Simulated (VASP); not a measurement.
## TePb2S under changes of volume

One of the cells (28.513 Å³/atom); the others are scaled copies at fixed shape and fractional positions:

```xyz
4
Lattice="2.1615 1.2479 7.0472 -2.1615 1.2479 7.0472 0.0000 -2.4959 7.0472" Properties=species:S:1:pos:R:3 pbc="T T T"
Pb    0.0000    0.0000    5.4740
Pb    0.0000    0.0000   15.6675
Te    0.0000    0.0000   10.5708
S     0.0000    0.0000    0.0000
```

The cell comes from a database or a generator and needn't be the stable form of this composition.

* Program: VASP 6.6.1
* Functional: LDA
* Potentials or basis: VASP PAW LDA potentials, release 64 (Pb_d, Te, S)
* Cutoff: 520 eV
* k mesh: 6 × 6 × 6
* Occupations: gaussian, width 0.02 eV
* Spin: no spin polarisation

| volume (Å³/atom) | energy over the lowest point (meV/atom) | pressure (GPa) | gap on the mesh (eV) | largest force (eV/Å) |
| --- | --- | --- | --- | --- |
| 27.373 | ? | ? | ? | ? |
| 27.943 | 2.21 | 1.2 | 0.22 | 0.014 |
| 28.513 | 0.00 | 0.0 | 0.29 | 0.000 |
| 29.083 | 1.81 | -1.1 | 0.35 | 0.010 |
| 29.654 | 7.22 | -2.1 | 0.41 | 0.021 |

Q: What does the run at 27.373 Å³/atom give?

A: Energy over the lowest point 8.89 meV/atom; pressure 2.5 GPa; gap on the mesh 0.15 eV; largest force 0.028 eV/Å.

Worked out: A Birch-Murnaghan fit of order 2 (a polynomial in V^(-2/3)) to the other rows has its minimum at 28.53 Å³/atom with B0 = V·E''(V) = 56 GPa at fixed shape and positions, which overstates the stiffness. It gives 8.82 meV/atom at 27.373 Å³/atom, against the run's 8.89, and -dE/dV = 2.5 GPa, against 2.5. A straight line through the other rows of the gap, of slope 3.18 eV per unit of ln V, extrapolates to 0.16 eV, against the run's 0.15.

Energies are extrapolated to zero smearing.

Caveats: spin-orbit coupling is left out, which as a rule narrows the gap of such compounds by several tenths of an eV.

A mesh can miss the band edges.

Time and hardware: 5 timed runs behind this (LDA equation of state; inputs of 4 atoms) took 83 to 87 s of wall time each (median 85 s), on 2 MPI ranks of AMD EPYC 9R45 (Zen 5). Launch command: `mpirun -np 2 vasp_std > vasp.out`. The hosts were shared with other jobs.
